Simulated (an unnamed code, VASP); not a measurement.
# TeO2: VASP beside the unnamed code

One calculation is typed for both programs; each brings its own data sets. How far apart do they land? Of the first pair: The structure shown is frame 63 of the unnamed code's trajectory.

Main program and level: unnamed code; plane waves, with VASP 6.6.1 beside it; LDA.

**1. The starting structure**

The cell holds 102 atoms: 68 O and 34 Te. Cell: a = 11.681 Å, b = 11.681 Å, c = 11.681 Å, α = 90.0°, β = 90.0°, γ = 90.0°. 102 atoms (68 O, 34 Te) packed at random and pushed apart as soft spheres at 5.65 g/cm^3; MD (Langevin at fixed volume unless said) with the MACE-MP-0b2 small potential (Batatia et al., arXiv:2401.00096), steps of 2 fs: 1 ps at 1800 K, 1800 to 1350 K in 0.6 ps, 1350 to 300 K in 6 ps; then atoms relaxed; then 150 steps at 300 K.

**2. The unnamed code: dynamics, LDA**

The unnamed code runs on its default PAW (the set named soft_2) files.

One frame of this run of dynamics is then solved in both programs, so the motion causes no difference.

input.yaml

```yaml
crystal:
  lattice:
    - [11.68112, 0.0, 0.0]
    - [0.0, 11.68112, 0.0]
    - [0.0, 0.0, 11.68112]
  atoms:
    - { symbol: O, position: [0.4061, 0.48257, 0.36929] }
    - { symbol: O, position: [0.02061, 0.43975, 0.05384] }
    - { symbol: O, position: [0.75264, 0.61488, 0.72102] }
    - { symbol: O, position: [0.10267, 0.06741, 0.50986] }
    - { symbol: O, position: [0.00616, 0.7297, 0.90378] }
    - { symbol: O, position: [0.22162, 0.23613, 0.58298] }
    - { symbol: O, position: [0.04502, 0.91847, 0.7369] }
    - { symbol: O, position: [0.75618, 0.97038, 0.24457] }
    - { symbol: O, position: [0.22859, 0.33208, 0.79292] }
    - { symbol: O, position: [0.52571, 0.13469, 0.13877] }
    - { symbol: O, position: [0.61164, 0.80461, 0.94721] }
    - { symbol: O, position: [0.52279, 0.06641, 0.7912] }
    - { symbol: O, position: [0.02547, 0.99566, 0.94708] }
    - { symbol: O, position: [0.45088, 0.69333, 0.49909] }
    - { symbol: O, position: [0.0054, 0.49283, 0.31363] }
    - { symbol: O, position: [0.03708, 0.7405, 0.15791] }
    - { symbol: O, position: [0.61901, 0.62213, 0.36772] }
    - { symbol: O, position: [0.45005, 0.23816, 0.9669] }
    - { symbol: O, position: [0.0524, 0.5468, 0.74834] }
    - { symbol: O, position: [0.84688, 0.36696, 0.45439] }
    - { symbol: O, position: [0.90114, 0.12943, 0.09945] }
    - { symbol: O, position: [0.38262, 0.88603, 0.90576] }
    - { symbol: O, position: [0.73937, 0.80513, 0.54118] }
    - { symbol: O, position: [0.30326, 0.92169, 0.47209] }
    - { symbol: O, position: [0.34794, 0.03096, 0.27165] }
    - { symbol: O, position: [0.84591, 0.04327, 0.64927] }
    - { symbol: O, position: [0.44632, 0.44461, 0.08473] }
    - { symbol: O, position: [0.79313, 0.50989, 0.06811] }
    - { symbol: O, position: [0.54098, 0.67033, 0.12294] }
    - { symbol: O, position: [0.50682, 0.84384, 0.33754] }
[... 66 atom lines left out ...]
    - { symbol: Te, position: [0.75947, 0.7359, 0.3829] }
    - { symbol: Te, position: [0.87906, 0.37222, 0.04898] }
    - { symbol: Te, position: [0.44853, 0.96737, 0.42368] }
    - { symbol: Te, position: [0.46001, 0.67422, 0.3297] }
    - { symbol: Te, position: [0.19651, 0.91086, 0.84027] }
    - { symbol: Te, position: [0.69591, 0.88005, 0.09264] }
kpoints:
  mp_grid: { grid: [1, 1, 1] }
hamiltonian:
  xc: lda
scf:
  occupations: { method: gaussian, width: 0.025 }
output:
  forces: true
  stress: true
md:
  timestep: 1.0
  n_steps: 190
  ensemble: nvt_nose_hoover
  temperature: 900
  initial_velocities: maxwell_boltzmann
  seed: 7900
```

Launch:

```
$ dft run input.yaml --threads 8 --pin off --max-ram 15872MiB --backend cpu --events-out ev --progress --plain --runs-dir out
```

Numbers of over 12 decimals in the logs are rounded to 6 here.

Log:

```text
Warning: md: disabling space-group detection — thermal motion breaks the input geometry's symmetry, so no spatial operation reduces the k-mesh or symmetrises the density; time reversal is kept, so that k and −k are solved as one point where they differ and the mesh holds both, and exact exchange and, on two spinor components, a DFT+U term hold to it where the run has them: on two components no moment then forms, and  [...]
Warning: output.stress: scf.convergence.dr2_threshold = 1e-7 eV (the SCF's general default) is looser than the 1.02e-8 eV advised for a printed stress (1e-10 eV for each atom of the cell: 102). What an SCF threshold leaves in a stress goes as its square root, and in the free energy as the threshold itself, and one threshold admits the most on a small cell: [figures from the program's tests cut] Set scf.convergence.dr [...]
Engine: dft, aarch64-unknown-linux-gnu
Pseudopotentials: kind: paw
Pseudopotential: O, paw, valence charge 6, recommended cutoff 420 eV (normal), O.paw
Pseudopotential: Te, paw, valence charge 16, recommended cutoff 420 eV (normal), Te.paw
Functional definition: SPW92
  exchange = slater_x
  correlation = pw_c
Crystal: 102 atoms, lattice volume = 1593.872 Å³
Basis set: ecut = 420 eV, 31343 PW (Γ)
Bands: 578, of which v1, the nominal top of the filled ones, is band 476 counted from 1 (475 counted from 0)
Symmetry: 1 space group operations
k-points: 1
Non-local potential: O, projectors of the file, l = 0: 2, l = 1: 2, l = 2: 1
Non-local potential: Te, projectors of the file, l = 0: 2, l = 1: 2, l = 2: 2, l = 3: 2
PAW form: soft (Blöchl's): semilocal exchange-correlation on the pseudo side does not see the compensation charge
PAW frozen core: O, regenerated for the run's functional, and the local potential with it (the file was generated under x = pbe(κ = 0.804, μ = 0.219515), c = pbe(β = 0.066725))
PAW frozen core: Te, regenerated for the run's functional, and the local potential with it (the file was generated under x = pbe(κ = 0.804, μ = 0.219515), c = pbe(β = 0.066725))
PAW one-centre angular grid: O, 110 points (default); XC on 64 Gauss nodes
PAW one-centre angular grid: Te, 590 points (default); XC on 64 Gauss nodes
Initial density: superposition of atomic densities (neutral atoms: chi_scale 0, normalization atom), corrected by the library's trained network
Initial wavefunctions: pseudopotential atomic-orbital guess
Functional: x = slater, c = lda
SCF iter   1: F=—  HF=-269797.477451 eV  |F-HF|=—  |Δ(HF+E_count)|=         —  Δρ=1.70e-2  dr2=6.35e0  ethr=1.77e-3  ⟨swp⟩=6.0  Hψ=2475  notcnv=0  defer=6
preconditioner: auto → Resta (q_TF=auto, 2.504 Å⁻¹)  ε∞=4.7  [insulator: Δε(μ)=0.698 eV  Ē_g=11.894 eV  σ=0.025 eV  W_gap=1.00  n_scr=436 (ndim 8)  ℏωp=23.0 eV  f_vac=0.114  D(μ)=0.00/eV (n_scr^D=0)  ε∞_Penn≈4.7]
SCF iter   2: F=—  HF=-269796.281087 eV  |F-HF|=—  |Δ(HF+E_count)|=    1.20e0  Δρ=8.27e-3  dr2=1.12e0  ethr=6.68e-4  ⟨swp⟩=2.0  Hψ=781  notcnv=0  defer=97
SCF iter   3: F=—  HF=-269796.187742 eV  |F-HF|=—  |Δ(HF+E_count)|=   9.33e-2  Δρ=4.61e-3  dr2=6.58e-1  ethr=1.18e-4  ⟨swp⟩=3.0  Hψ=917  notcnv=0  defer=93
SCF iter   4: F=—  HF=-269796.116087 eV  |F-HF|=—  |Δ(HF+E_count)|=   7.17e-2  Δρ=2.01e-3  dr2=9.08e-2  ethr=6.91e-5  ⟨swp⟩=2.0  Hψ=529  notcnv=0  defer=93
SCF iter   5: F=—  HF=-269796.098318 eV  |F-HF|=—  |Δ(HF+E_count)|=   1.78e-2  Δρ=7.49e-4  dr2=1.30e-2  ethr=9.54e-6  ⟨swp⟩=2.0  Hψ=698  notcnv=0  defer=93
SCF iter   6: F=—  HF=-269796.096689 eV  |F-HF|=—  |Δ(HF+E_count)|=   1.63e-3  Δρ=4.52e-4  dr2=3.92e-3  ethr=1.37e-6  ⟨swp⟩=3.0  Hψ=976  notcnv=0  defer=93
SCF iter   7: F=—  HF=-269796.096103 eV  |F-HF|=—  |Δ(HF+E_count)|=   5.86e-4  Δρ=1.51e-4  dr2=1.07e-3  ethr=4.12e-7  ⟨swp⟩=2.0  Hψ=733  notcnv=0  defer=93
SCF iter   8: F=—  HF=-269796.096085 eV  |F-HF|=—  |Δ(HF+E_count)|=   1.74e-5  Δρ=9.56e-5  dr2=2.85e-4  ethr=1.12e-7  ⟨swp⟩=2.0  Hψ=793  notcnv=0  defer=93
[...]
md step   189: t =   189.00 fs  T =   808.3 K  F+E_penalty+E_count = -269791.70499046 eV  E_kin = 10.551963 eV  conserved = -269784.34110084 eV  P_inst = 0.4025 GPa  (4 SCF iters)
iter 1 solved again at ethr=3.63e-6 eV; its pass at ethr=3.10e-3 eV (dr2=3.46e-2 eV) is discarded
SCF iter   1: F=—  HF=-269791.699999 eV  |F-HF|=—  |Δ(HF+E_count)|=         —  Δρ=2.05e-3  dr2=3.50e-2  ethr=3.63e-6  ⟨swp⟩=3.0  Hψ=2948  notcnv=0
preconditioner: auto → Resta (q_TF=auto, 2.504 Å⁻¹)  ε∞=4.7  [insulator: Δε(μ)=1.407 eV  Ē_g=12.015 eV  σ=0.025 eV  W_gap=1.00  n_scr=436 (ndim 8)  ℏωp=23.0 eV  f_vac=0.115  D(μ)=0.00/eV (n_scr^D=0)  ε∞_Penn≈4.7]
SCF iter   2: F=—  HF=-269791.693805 eV  |F-HF|=—  |Δ(HF+E_count)|=   6.19e-3  Δρ=1.01e-3  dr2=7.96e-3  ethr=3.63e-6  ⟨swp⟩=2.0  Hψ=817  notcnv=0
SCF iter   3: F=—  HF=-269791.692542 eV  |F-HF|=—  |Δ(HF+E_count)|=   1.26e-3  Δρ=4.99e-4  dr2=2.35e-3  ethr=8.37e-7  ⟨swp⟩=2.0  Hψ=729  notcnv=0
SCF iter   4: F=—  HF=-269791.692118 eV  |F-HF|=—  |Δ(HF+E_count)|=   4.24e-4  Δρ=1.33e-4  dr2=2.93e-4  ethr=2.47e-7  ⟨swp⟩=2.0  Hψ=817  notcnv=0
SCF iter   5: F=—  HF=-269791.692055 eV  |F-HF|=—  |Δ(HF+E_count)|=   6.32e-5  Δρ=6.64e-5  dr2=7.75e-5  ethr=3.08e-8  ⟨swp⟩=2.0  Hψ=822  notcnv=0
SCF iter   6: F=—  HF=-269791.691805 eV  |F-HF|=—  |Δ(HF+E_count)|=   2.50e-4  Δρ=3.41e-5  dr2=2.02e-5  ethr=8.15e-9  ⟨swp⟩=2.0  Hψ=817  notcnv=0
SCF iter   7: F=—  HF=-269791.691803 eV  |F-HF|=—  |Δ(HF+E_count)|=   2.47e-6  Δρ=1.23e-5  dr2=2.93e-6  ethr=2.12e-9  ⟨swp⟩=2.0  Hψ=817  notcnv=0
SCF iter   8: F=—  HF=-269791.691803 eV  |F-HF|=—  |Δ(HF+E_count)|=   2.40e-7  Δρ=5.95e-6  dr2=6.47e-7  ethr=3.08e-10  ⟨swp⟩=2.0  Hψ=817  notcnv=0
SCF iter   9: F=—  HF=-269791.691803 eV  |F-HF|=—  |Δ(HF+E_count)|=   2.34e-8  Δρ=2.44e-6  dr2=1.16e-7  ethr=6.79e-11  ⟨swp⟩=2.0  Hψ=834  notcnv=0
SCF iter  10: F=-269791.691803 eV  HF=-269791.691803 eV  |F-HF|=2.04e-9  |Δ(HF+E_count)|=   2.00e-8  Δρ=1.02e-6  dr2=2.03e-8  ethr=1.05e-11  ⟨swp⟩=4.0  Hψ=1390  notcnv=0
SCF 191 converged in 10 iterations: F = -269791.691803 eV  dr2 = 2.03e-8
md step   190: t =   190.00 fs  T =   808.5 K  F+E_penalty+E_count = -269791.69180294 eV  E_kin = 10.555524 eV  conserved = -269784.34108503 eV  P_inst = 0.3203 GPa  (10 SCF iters)
SCF converged after 10 iterations
Free energy (F): -269791.691803 eV
Harris-Foulkes:  -269791.691803 eV  (|F-HF|=2.04e-9)
Internal energy: -269791.691803 eV  (E = F + TS)
E sigma→0 (E₀):  -269791.691803 eV
Fermi energy:    8.253177 eV
--- Per-component energies (eV) ---
  E_band       = -10299.522623
  E_kinetic    = 18052.681390
  E_local      = -77001.630813  (includes V_loc(G=0)·N_el)
  E_nonlocal   = -6965.336820
  E_hartree    = 40502.995652
  E_xc         = -9127.892507
  E_vxc        = -9889.184775  (∫ρ·V_xc dr)
  E_paw        = -163343.357509  (= ΣΔE_a)
  E_vpaw       = -15502.203033  (= ΣTr[D̂ρ^β])
  E_aug_tail   = 0.159697  (compensation charges beyond the density's cutoff)
  E_ewald      = -71938.976035
  E_core_change = 29.665142  (= ΣΔE_core)
  E_smearing   = -0.000000  (= −TS)
  E_closure    = -0.000000  (closes the sum)
  Σ components = -269791.691803   (vs F -269791.691803, Δ=0.00e0)
--- Forces (eV/Å), atoms counted from 1 ---
  atom   1  O     -0.20131884     0.16856266     0.56536559
  atom   2  O      0.31381539     1.86717693    -0.88482187
  atom   3  O     -0.48903138     0.34231745    -0.60142943
  atom   4  O      1.16596549    -0.30579001     0.88102158
  atom   5  O      0.02578361    -0.08910119     0.98448279
  atom   6  O     -1.39531972    -0.85973925     0.12586433
  atom   7  O     -0.81566933     1.42153790    -0.08764348
  atom   8  O      0.59565265     0.08137790    -0.61502992
  atom   9  O     -0.36398101     0.10487873    -0.43533181
  atom  10  O     -0.53641850     0.53216793     0.37470828
  atom  11  O     -0.44935372     0.71606304     0.24492439
  atom  12  O      1.19769123     2.01738636     0.96920574
  atom  13  O     -0.28627545     0.16657511     1.73477415
  atom  14  O      0.34910140    -0.19387242     0.47807695
  atom  15  O     -2.16772731     1.05038940     0.32457932
  atom  16  O     -1.73539505     0.15218673     0.89895770
  atom  17  O      1.15190339     0.61076337    -0.41353193
  atom  18  O      0.98167113    -0.52946111    -0.29032676
  atom  19  O     -1.64730320     1.25727702    -0.71891096
  atom  20  O     -0.51989981     1.27519448    -1.57121651
  atom  21  O      0.39775984    -0.17680349    -1.92715776
  atom  22  O      1.01391155    -0.56157248     0.49720137
  atom  23  O      1.09216980    -0.44010567    -2.67740595
  atom  24  O      0.58852240     0.61613887     0.02484474
[...]
atom  95  Te    -1.37988036    -0.28278025     0.36297248
  atom  96  Te     0.48010379    -0.47379333    -1.94117264
  atom  97  Te    -0.21656797    -0.64159882     0.94820776
  atom  98  Te    -1.59175455    -1.91667933    -0.37053226
  atom  99  Te    -1.30581670    -1.03054678     0.26164489
  atom 100  Te     0.18285989     0.17955725     0.23180530
  atom 101  Te    -0.65164750     0.14546539     0.75404173
  atom 102  Te     0.32663300     0.48527569    -1.22076440
  max |Σ_I F_I| component: 8.94e-5 eV/Å
--- Stress (GPa, compression-positive) ---
       -0.020447       1.290538      -0.288350
        1.290538      -1.471172       0.330904
       -0.288350       0.330904       0.309361
  P = ⅓ Tr σ = -0.3941 GPa (-3.941 kbar)
--- MD trajectory: 190 steps, t = 0.0 → 190.0 fs ---
  final state: T = 808.5 K   F+E_penalty+E_count = -269791.69180294 eV   E_kin = 10.555524 eV
  conserved energy: peak-to-peak 6.695e-3 eV (6.564e-5 eV/atom) over 190.0 fs
```

It took 32 min on 8 threads of Arm Neoverse V1, shared host; peak memory 2.7 GiB.

**3. VASP: single point, LDA, pair 1**

The same cell, functional (in two slightly different forms), mesh and smearing now go to VASP, with its own data sets.

Lines of VASP's logs that name or quote its potential files are left out.

INCAR

```
SYSTEM = TeO2
PREC = Accurate
ENCUT = 520
EDIFF = 1E-06
NELM = 120
ISMEAR = 0
SIGMA = 0.025
LREAL = Auto
ALGO = Normal
GGA = CA
NBANDS = 384
LORBIT = 11
LWAVE = .FALSE.
LCHARG = .FALSE.
ISIF = 2
LASPH = .TRUE.
GGA_COMPAT = .FALSE.
EFERMI = MIDGAP
NCORE = 2
```

POSCAR

```
TeO2
1.0
   11.6811200000      0.0000000000      0.0000000000
    0.0000000000     11.6811200000      0.0000000000
    0.0000000000      0.0000000000     11.6811200000
O Te
68 34
Direct
    0.4124775706      0.4802621666      0.3730721027
    0.0302967524      0.4595107318      0.0690687194
    0.7627436410      0.6311381100      0.7518799567
    0.1020278877      0.0561418768      0.5070232991
    0.0334728177      0.7056001479      0.9049389100
    0.2489059268      0.2228467818      0.5765200597
    0.0413487748      0.9169240621      0.7468889969
    0.7401687509      0.9774233978      0.2425024313
    0.2119402934      0.3235049379      0.7988703138
    0.5550666374      0.0907361623      0.1343193118
    0.5987011519      0.8231488076      0.9490613914
    0.5264135631      0.0613126139      0.8063952772
    0.0276942622      0.0314165080      0.9245774378
    0.4651694358      0.7083652937      0.5066894270
    0.0070455573      0.5252578520      0.3204059200
    0.0400389689      0.7155820675      0.1536582109
    0.6133059159      0.6200775268      0.3583389264
    0.4346586629      0.2213229553      0.9927472708
    0.0841528894      0.5411981043      0.7343302697
    0.8454668730      0.3705552207      0.4512666594
    0.8997424904      0.1426746750      0.0970283671
    0.3674133987      0.9067966085      0.9154858438
    0.7870221349      0.7828016492      0.5575407153
    0.3137199173      0.8877059734      0.4178366458
    0.3534935006      0.0444049886      0.2625690002
    0.8646003123      0.0347483803      0.6361033873
    0.4312172120      0.4315082800      0.0825092114
    0.7976118728      0.5089152410      0.0704555728
    0.5299834262      0.6742675360      0.1331721616
    0.5345891490      0.8362297451      0.3384007698
[... 66 atom lines left out ...]
    0.7534637090      0.7265056775      0.3801519032
    0.8883309135      0.3728238388      0.0408094429
    0.4549563740      0.9555590560      0.4258923802
    0.4561206460      0.6709630583      0.3355072116
    0.2052885340      0.9118646157      0.8245185393
    0.6904132480      0.8989377731      0.0772186229
```

KPOINTS

```
Automatic mesh
0
Gamma
1 1 1
0 0 0
```

Potentials, in the order of the species: O and Te (LDA family, release 64).

Launch:

```
$ mpirun -np 8 vasp_gam
```

Log:

```text
[banner, memory and clock lines left out]
running    8 mpi-ranks, on    1 nodes
[...]
LDA part: xc-table for (Slater(with rela. corr.)+CA(PZ))
 , standard interpolation
 POSCAR, INCAR and KPOINTS ok, starting setup
[...]
entering main loop
       N       E                     dE             d eps       ncg     rms          rms(c)
DAV:   1     0.597957333240E+04    0.59796E+04   -0.33913E+05   776   0.154E+03
DAV:   2    -0.705141676475E+02   -0.60501E+04   -0.57639E+04   984   0.347E+02
DAV:   3    -0.714546169314E+03   -0.64403E+03   -0.63351E+03   872   0.120E+02
DAV:   4    -0.734580221132E+03   -0.20034E+02   -0.19870E+02   992   0.213E+01
[...]
DAV:  17    -0.603114041610E+03    0.25476E-05   -0.83011E-05   872   0.169E-02    0.115E-01
DAV:  18    -0.603114036691E+03    0.49196E-05   -0.16163E-05   952   0.923E-03    0.632E-02
DAV:  19    -0.603114037072E+03   -0.38131E-06   -0.44004E-06   768   0.415E-03
   1 F= -.60311404E+03 E0= -.60311404E+03  d E =0.000000E+00
```

From OUTCAR (step 3):

```text
  FREE ENERGIE OF THE ION-ELECTRON SYSTEM (eV)
  ---------------------------------------------------
  free  energy   TOTEN  =      -603.1140370718 eV

  energy  without entropy=     -603.1140370718  energy(sigma->0) =     -603.11403707

[... 1 further part left out ...]
```

The run ends at a pressure of -1.14 GPa, with forces up to 6.2 eV/Å.

**4. Comparison**

Known differences besides the potentials themselves: the two LDA forms differ slightly; the data sets hold 952 valence electrons in the unnamed code (on its default PAW (the set named soft_2) files) and 612 in VASP; the cutoff is 420 eV in the unnamed code and 520 eV in VASP (PREC = Accurate, projectors in real space); VASP's log shows a relativistic correction to its local exchange, the unnamed code's none. Total energies have different zeros and are not compared.

Forces on 7 of the 102 atoms, those with the largest forces and the largest differences (eV/Å; atoms numbered as in POSCAR):

| atom | unnamed code x, y, z | VASP x, y, z |
| --- | --- | --- |
| O13 | 1.055, 0.225, 3.071 | 1.079, 0.241, 3.071 |
| O58 | 1.126, 4.627, -3.163 | 1.180, 4.918, -3.368 |
| Te69 | -2.330, 0.943, 1.859 | -2.583, 1.018, 1.968 |
| Te84 | 0.073, -0.291, 3.159 | 0.127, -0.424, 3.293 |
| Te95 | -0.088, -1.771, -2.262 | 0.024, -1.885, -2.382 |
| Te101 | -0.810, 1.077, 2.617 | -0.858, 1.059, 2.750 |
| Te102 | -0.760, -4.761, 3.301 | -0.817, -5.074, 3.545 |

The forces differ by 69 meV/Å r.m.s., which is 6.7 % of the r.m.s. force of 1.038 eV/Å (both taken over all components).

**5. The unnamed code: dynamics, LDA**

One frame of this run of dynamics is then solved in both programs, so the motion causes no difference.

The structure compared here is frame 127 of the unnamed code's trajectory.

This is the run of step 2 again, met here at its other cell.

**6. VASP: single point, LDA, pair 2**

The same cell, functional (in two slightly different forms), mesh and smearing now go to VASP, with its own data sets.

INCAR is that of step 3.

POSCAR

```
TeO2
1.0
   11.6811200000      0.0000000000      0.0000000000
    0.0000000000     11.6811200000      0.0000000000
    0.0000000000      0.0000000000     11.6811200000
O Te
68 34
Direct
    0.4254900215      0.4928208939      0.3429037627
    0.0236706754      0.4652721657      0.0763625406
    0.7388418234      0.6338090868      0.7826475543
    0.0535308258      0.0604308491      0.4935485638
    0.0538818196      0.6949162409      0.9174205898
    0.1949042558      0.2176246798      0.5639527717
    0.0666203241      0.9309124468      0.7269251579
    0.7386620461      0.9864978701      0.2461579027
    0.2262882326      0.3047396140      0.7965160875
    0.5546642788      0.0785541112      0.1166155300
    0.5883767995      0.8305453587      0.9296625666
    0.5248811758      0.0517073705      0.8000431465
    0.0447046174      0.0212976153      0.9329927267
    0.4623529251      0.6801060172      0.5045235388
    0.0001626556      0.5094631337      0.3116653198
    0.0231056611      0.7366930568      0.1632720150
    0.6236131467      0.6228426726      0.3399674004
    0.4200453381      0.2036448560      0.9924390812
    0.0763197365      0.5464030846      0.6991624091
    0.8384384374      0.3871717780      0.4541516567
    0.8940923473      0.1078834906      0.1065480022
    0.3657012341      0.8804549564      0.9054782418
    0.8396198310      0.7546279809      0.5840107798
    0.3391284397      0.8884593258      0.4233840591
    0.3904334516      0.0775524950      0.2740918679
    0.8548067309      0.0451412193      0.6231508622
    0.4239405126      0.4217146986      0.1027898010
    0.7873474461      0.4907234923      0.0544553947
    0.5432441410      0.6539184599      0.1397468736
    0.5531575739      0.8288588765      0.3425356473
[... 66 atom lines left out ...]
    0.7472057474      0.7373179969      0.3691170025
    0.9021480817      0.3764793102      0.0381641486
    0.4767779117      0.9608154013      0.4216290904
    0.4642191845      0.6778031559      0.3321428082
    0.2047320805      0.9313661704      0.8289872889
    0.6804655718      0.9210161354      0.0775439341
```

KPOINTS is that of step 3.

Launch:

```
$ mpirun -np 8 vasp_gam
```

Log:

```text
[... set-up lines as in an earlier step ...]
 entering main loop
       N       E                     dE             d eps       ncg     rms          rms(c)
DAV:   1     0.598883480495E+04    0.59888E+04   -0.33913E+05   776   0.154E+03
DAV:   2    -0.841997924441E+02   -0.60730E+04   -0.57999E+04  1008   0.347E+02
DAV:   3    -0.713302785968E+03   -0.62910E+03   -0.61932E+03   856   0.120E+02
DAV:   4    -0.733845017625E+03   -0.20542E+02   -0.20387E+02  1008   0.213E+01
[...]
DAV:  17    -0.602390838712E+03    0.14956E-05   -0.36822E-05   920   0.123E-02    0.190E-01
DAV:  18    -0.602390834368E+03    0.43438E-05   -0.10007E-05   896   0.723E-03    0.886E-02
DAV:  19    -0.602390833744E+03    0.62426E-06   -0.38164E-06   656   0.380E-03
   1 F= -.60239083E+03 E0= -.60239083E+03  d E =0.000000E+00
```

OUTCAR, selected parts (step 6):

```text
  FREE ENERGIE OF THE ION-ELECTRON SYSTEM (eV)
  ---------------------------------------------------
  free  energy   TOTEN  =      -602.3908337440 eV

  energy  without entropy=     -602.3908337440  energy(sigma->0) =     -602.39083374

[... 1 part as in an earlier step ...]
```

The run ends at a pressure of -0.46 GPa, with forces up to 4.5 eV/Å.

[end of part 1 of 2]

[Lines on the potential files, build, host, timing and source positions are cut from VASP's logs without a mark.]

[Logs are printed without paths, hosts, clocks, repeated set-up lines and the standing remarks that a program may print on its own settings, such as how far it seeks lower states.]

[Hosts, paths, dates, database ids (printed as entryN), source tags and the programs' standing remarks are cut or masked in the printed files.]

[VASP runs that did not converge can be left out without a line of their own.]
